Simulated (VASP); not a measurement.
# Ga3Ni2 (P-3m1) in VASP: notebook, part 2 of 2

VASP 6.6.1.

## Step 4: Single point, PBEsol

This run uses another cell than the first one, of 13.50 Å³/atom.

File INCAR:

```
SYSTEM = Ga3Ni2
  PREC = Accurate
  ENCUT = 520
  EDIFF = 1E-6
  ISMEAR = 0
  SIGMA = 0.1
  LREAL = .FALSE.
  LASPH = .TRUE.
  NELM = 60
  ALGO = Fast
  ISIF = 2
  LWAVE = .FALSE.
  LCHARG = .FALSE.
  GGA = PS
  NBANDS = 38
```

File KPOINTS:

```
regular mesh
0
G
  12 12 8
  0 0 0
```

File POSCAR:

```
Ga3Ni2
1.0
    4.0096209670      0.0000000000      0.0000000000
   -2.0048104835      3.4724336170      0.0000000000
    0.0000000000      0.0000000000      4.8476828952
Ga Ni
3 2
Direct
    0.0000000000      0.0000000000      0.0000000000
    0.3333333333      0.6666666667      0.6401122610
    0.6666666667      0.3333333333      0.3598877390
    0.3333333333      0.6666666667      0.1414738727
    0.6666666667      0.3333333333      0.8585261273
```

Potentials or basis: VASP PAW PBE potentials, release 64 (Ga_d, Ni).

Started as:

```bash
$ cat potpaw_PBE.64/Ga_d/POTCAR potpaw_PBE.64/Ni/POTCAR > POTCAR
$ mpirun -np 1 vasp_std > vasp.out
```

OUTCAR:

```text
SYSTEM = Ga3Ni2
   PREC = Accurate
   ENCUT = 520
   EDIFF = 1E-6
   ISMEAR = 0
   LREAL = .FALSE.
   LASPH = .TRUE.
   NELM = 60
   ISIF = 2
   GGA = PS

 ion  position               nearest neighbor table
   1  0.000  0.000  0.000-   4 2.41   5 2.41   5 2.41   4 2.41   5 2.41   4 2.41   2 2.90   3 2.90
                             2 2.90   3 2.90   3 2.90   2 2.90
   2  0.333  0.667  0.640-   4 2.42   4 2.43   5 2.55   5 2.55   5 2.55   3 2.68   3 2.68   3 2.68
                             1 2.90   1 2.90   1 2.90
   3  0.667  0.333  0.360-   5 2.42   5 2.43   4 2.55   4 2.55   4 2.55   2 2.68   2 2.68   2 2.68
                             1 2.90   1 2.90   1 2.90
   4  0.333  0.667  0.141-   1 2.41   1 2.41   1 2.41   2 2.42   2 2.43   3 2.55   3 2.55   3 2.55
                             5 2.69   5 2.69   5 2.69
   5  0.667  0.333  0.859-   1 2.41   1 2.41   1 2.41   3 2.42   3 2.43   2 2.55   2 2.55   2 2.55
                             4 2.69   4 2.69   4 2.69

  LATTYP: Found a hexagonal cell.
 ALAT       =     4.0096209670
 C/A-ratio  =     1.2090127558

  Lattice vectors:

 A1 = (   4.0096209670,   0.0000000000,   0.0000000000)
 A2 = (  -2.0048104835,   3.4724336170,   0.0000000000)
 A3 = (   0.0000000000,   0.0000000000,   4.8476828952)

Analysis of symmetry for initial positions (statically):
=====================================================================
 Subroutine PRICEL returns:
 Original cell was already a primitive cell.

 Routine SETGRP: Setting up the symmetry group for a
 hexagonal supercell.

 Subroutine GETGRP returns: Found 12 space group operations
 (whereof 12 operations were pure point group operations)
 out of a pool of 24 trial point group operations.

The static configuration has the point symmetry D_3d.

Analysis of symmetry for dynamics (positions and initial velocities):
=====================================================================
 Subroutine PRICEL returns:
 Original cell was already a primitive cell.

 Routine SETGRP: Setting up the symmetry group for a
 hexagonal supercell.

 Subroutine GETGRP returns: Found 12 space group operations
 (whereof 12 operations were pure point group operations)
 out of a pool of 24 trial point group operations.

The dynamic configuration has the point symmetry D_3d.

 Subroutine INISYM returns: Found 12 space group operations
 (whereof 12 operations are pure point group operations),
 and found     1 'primitive' translations

----------------------------------------------------------------------------------------

                                     Primitive cell

  volume of cell :      67.4950

  direct lattice vectors                    reciprocal lattice vectors
     4.009620967  0.000000000  0.000000000     0.249400132  0.143991234  0.000000000
    -2.004810484  3.472433617  0.000000000     0.000000000  0.287982467  0.000000000
     0.000000000  0.000000000  4.847682895     0.000000000  0.000000000  0.206284120

  length of vectors
     4.009620967  4.009620967  4.847682895     0.287982467  0.287982467  0.206284120

  position of ions in fractional coordinates (direct lattice)
     0.000000000  0.000000000  0.000000000
     0.333333333  0.666666667  0.640112261
     0.666666667  0.333333333  0.359887739
[... 40 lines left out ...]
  0.083333  0.000000  0.000000      6.000000
  0.166667 -0.000000  0.000000      6.000000
  0.250000  0.000000  0.000000      6.000000
  0.333333 -0.000000  0.000000      6.000000
  0.416667  0.000000  0.000000      6.000000
[... 16 lines left out ...]
  0.166667 -0.000000  0.125000      6.000000
  0.000000  0.166667  0.125000      6.000000
 [... further k-points ...]
   k-points           NKPTS =    131   k-points in BZ     NKDIM =    131   number of bands    NBANDS=     38
   number of dos      NEDOS =    301   number of ions     NIONS =      5
   total plane-waves  NPLWV =  32400
   dimension x,y,z NGX =    30 NGY =   30 NGZ =   36
   dimension x,y,z NGXF=    60 NGYF=   60 NGZF=   72
   ions per type =               3   2
   NGX,Y,Z   is equivalent  to a cutoff of  12.44, 12.44, 12.35 a.u.
   NGXF,Y,Z  is equivalent  to a cutoff of  24.88, 24.88, 24.69 a.u.
 SYSTEM =  Ga3Ni2
   PREC   = accura    normal or accurate (medium, high low for compatibility)
   ISTART =      0    job   : 0-new  1-cont  2-samecut
   ICHARG =      2    charge: 1-file 2-atom 10-const
   ISPIN  =      1    spin polarized calculation?
   LNONCOLLINEAR =      F non collinear calculations
   LSORBIT =      F    spin-orbit coupling
   LASPH  =      T    aspherical Exc in radial PAW
   ENCUT  =  520.0 eV  38.22 Ry    6.18 a.u.   7.46  7.46  9.01*2*pi/ulx,y,z
   NELM   =     60;   NELMIN=  2; NELMDL= -5     # of ELM steps
   EDIFF  = 0.1E-05   stopping-criterion for ELM
   LREAL  =      F    real-space projection
   EDIFFG = 0.1E-04   stopping-criterion for IOM
   NSW    =      0    number of steps for IOM
   IBRION =     -1    ionic relax: 0-MD 1-quasi-New 2-CG
   NFREE  =      0    steps in history (QN), initial steepest desc. (CG)
   ISIF   =      2    stress and relaxation
   ISYM   =      2    0-nonsym 1-usesym 2-fastsym
   POTIM  = 0.5000    time-step for ionic-motion
   TEBEG  =    0.0;   TEEND  =   0.0 temperature during run
   PSTRESS=    0.0 pullay stress
   NELECT =      59.0000    total number of electrons
   NUPDOWN=      -1.0000    fix difference up-down
   EMIN   =  10.00;   EMAX   =-10.00  energy-range for DOS
   EFERMI =   0.00;   METHOD = LEGACY
   ISMEAR =     0;   SIGMA  =   0.10  broadening in eV -4-tet -1-fermi 0-gaus
   EFERMI_NEDOS =   21; number of points for ismear=-14 and -15
   IALGO  =     68    algorithm
   IMIX   =      4    mixing-type and parameters
     AMIX     =   0.40;   BMIX     =  1.00
     AMIX_MAG =   1.60;   BMIX_MAG =  1.00
  volume/ion in A,a.u.               =      13.50        91.10
  Fermi-wavevector in a.u.,A,eV,Ry     =   1.565315  2.958016 33.337134  2.450210
  Thomas-Fermi vector in A             =   2.667809
   LORBIT       =      0    0 simple, 1 ext, 2 COOP (PROOUT), +10 PAW based schemes
   GGA     = PS    functional components
   LHFCALC =     F    Hartree Fock is set to
   AEXX    =    0.0000 exact exchange contribution
   IVDW    =     0    specifies the selected vdW correction
   LEPSILON=     F    determine dielectric tensor
   LRPA    =     F    only Hartree local field effects (RPA)
 non-spin polarized calculation
 RMM-DIIS sequential band-by-band and
 Gauss-broadening in eV      SIGMA  =   0.10
  energy-cutoff  :      520.00
  volume of cell :       67.49
 maximum number of plane-waves:      1849
 NGX is ok and might be reduce to    30
   NGX = 15   NGY = 15   NGZ = 19

 number of electron      58.9999980 magnetization

 Free energy of the ion-electron system (eV)
  ---------------------------------------------------
  ext. energy  EPLUGINS =         0.00000000
  ---------------------------------------------------
  free energy    TOTEN  =       -24.61749314 eV

  energy without entropy =      -24.60917196  energy(sigma->0) =      -24.61333255

 E-fermi :   7.8874     XC(G=0): -12.5273

 val. band max:        7.8798751357   @ k =   0.3333  -0.0000   0.3750
 cond. band min:       7.8934191745   @ k =   0.1667   0.1667   0.3750
 fundamental gap:      0.0135440388
 Fermi energy:         7.8874226206

 k-point     1 :       0.0000    0.0000    0.0000
  band No.  band energies     occupation
      1      -7.1479      2.00000
      2      -7.1479      2.00000
      3      -7.0029      2.00000
      4      -6.9819      2.00000
      5      -6.9678      2.00000
      6      -6.9678      2.00000
[... 973 lines left out ...]
     37      13.8764      0.00000
     38      14.3951      0.00000

 [... further k-points ...]

------------------------ aborting loop because EDIFF is reached ----------------------------------------

  FORCE on cell =-STRESS in cart. coord.  units (eV):
  Direction    XX          YY          ZZ          XY          YZ          ZX
  --------------------------------------------------------------------------------------
  -------------------------------------------------------------------------------------
  Total        0.0999741      0.0999741      0.1329974      0.0000000      0.0000000      0.0000000
  in kB        2.3731579      2.3731579      3.1570567      0.0000000      0.0000000      0.0000000
  external PRESSURE =       2.6344575 kB  Pullay stress =       0.0000000 kB

 VOLUME and BASIS-vectors are now :
 -----------------------------------------------------------------------------
  energy-cutoff  :      520.00
  volume of cell :       67.49
      direct lattice vectors                 reciprocal lattice vectors
     4.009620967  0.000000000  0.000000000     0.249400132  0.143991234  0.000000000
    -2.004810484  3.472433617  0.000000000     0.000000000  0.287982467  0.000000000
     0.000000000  0.000000000  4.847682895     0.000000000  0.000000000  0.206284120

 POSITION                                       TOTAL-FORCE (eV/Angst)
 -----------------------------------------------------------------------------------
      0.00000      0.00000      0.00000        -0.000000      0.000000      0.000000
     -0.00000      2.31496      3.10306        -0.000000     -0.000000     -0.003302
      2.00481      1.15748      1.74462         0.000000      0.000000      0.003302
     -0.00000      2.31496      0.68582         0.000000     -0.000000      0.012559
      2.00481      1.15748      4.16186         0.000000     -0.000000     -0.012559
 -----------------------------------------------------------------------------------
    total drift:                               -0.000000      0.000000      0.000000

  FREE ENERGIE OF THE ION-ELECTRON SYSTEM (eV)
  ---------------------------------------------------
  free  energy   TOTEN  =       -24.6174931398 eV

  energy  without entropy=      -24.6091719590  energy(sigma->0) =      -24.61333255
```

stdout:

```text
POSCAR found type information on POSCAR GaNi
 POSCAR found :  2 types and       5 ions
 scaLAPACK will be used
 -----------------------------------------------------------------------------
|                                                                             |
|                                                                             |
|     You enforced a specific xc type in the INCAR file but a different       |
|     I HOPE YOU KNOW WHAT YOU ARE DOING!                                     |
|                                                                             |
 -----------------------------------------------------------------------------

 LDA part: xc-table for (Slater+PW92), standard interpolation
 POSCAR, INCAR and KPOINTS ok, starting setup
 FFT: planning ... GRIDC
 FFT: planning ... GRID_SOFT
 FFT: planning ... GRID
 WAVECAR not read
 entering main loop
```

It took 6.3 min on 1 thread of Intel Xeon Platinum 8259CL at 2.50GHz (Skylake/Cascade Lake), shared host; peak memory 0.38 GiB.

What came out:

```
Free energy            : -24.6175 eV
Pressure               : 0.3 GPa
Largest force          : 0.013 eV/Å
Band gap on the k mesh : zero (an odd number of electrons rules out a gap without spin polarisation)
```

Forces in eV/Å, atoms in the order of the input:
```
Ga   0.000  0.000  0.000
Ga   0.000  0.000 -0.003
Ga   0.000  0.000  0.003
Ni   0.000  0.000  0.013
Ni   0.000  0.000 -0.013
```

Levels at points of the mesh, in eV from the Fermi level:
```csv
k point,band 27,band 28,band 29,band 30,band 31,band 32,band 33,band 34
"(0.00, 0.00, 0.00)",-1.37,-1.05,1.46,1.46,3.18,3.30,3.34,3.34
"(0.50, 0.00, 0.00)",-1.79,-1.46,-1.44,-1.31,1.11,1.25,3.22,5.46
"(0.00, 0.00, 0.50)",-1.66,1.70,2.76,2.76,3.62,4.04,4.04,4.06
"(0.50, 0.00, 0.50)",-1.59,-1.55,-1.05,-0.24,1.45,1.75,2.85,6.76
```

Caveat: the PAW data sets were made with another functional, which shifts forces and pressure a little. Spin polarisation is off, so any magnetic state and its effect on volume and gap are missing.

## Step 5: Overview

```tsv
cell	gap on the mesh (eV)	pressure (GPa)	largest force (eV/Å)
a = 3.922, b = 3.922, c = 4.764 Å, angles 90.0, 90.0, 120.0°, 5 atoms, atomic positions A	none	10.5	0.01
a = 3.966, b = 3.966, c = 4.806 Å, angles 90.0, 90.0, 120.0°, 5 atoms, atomic positions B	none	4.9	0.01
a = 4.010, b = 4.010, c = 4.848 Å, angles 90.0, 90.0, 120.0°, 5 atoms, atomic positions C	none	0.3	0.01
```

Alike in all rows: task single point; level PBEsol; potentials or basis VASP PAW PBE potentials, release 64 (Ga_d, Ni); no spin polarisation; k mesh 12 × 12 × 8; cutoff (eV) 520; smearing gaussian 0.1 eV.

Caveats: the PAW data sets were made with another functional, which shifts forces and pressure a little; the cell stands under pressure (at least some runs).

Total energies depend on the potentials used, so only differences within one code and one set of settings carry meaning.

The gap in the log of VASP goes by the Fermi energy; the results here count the filled bands.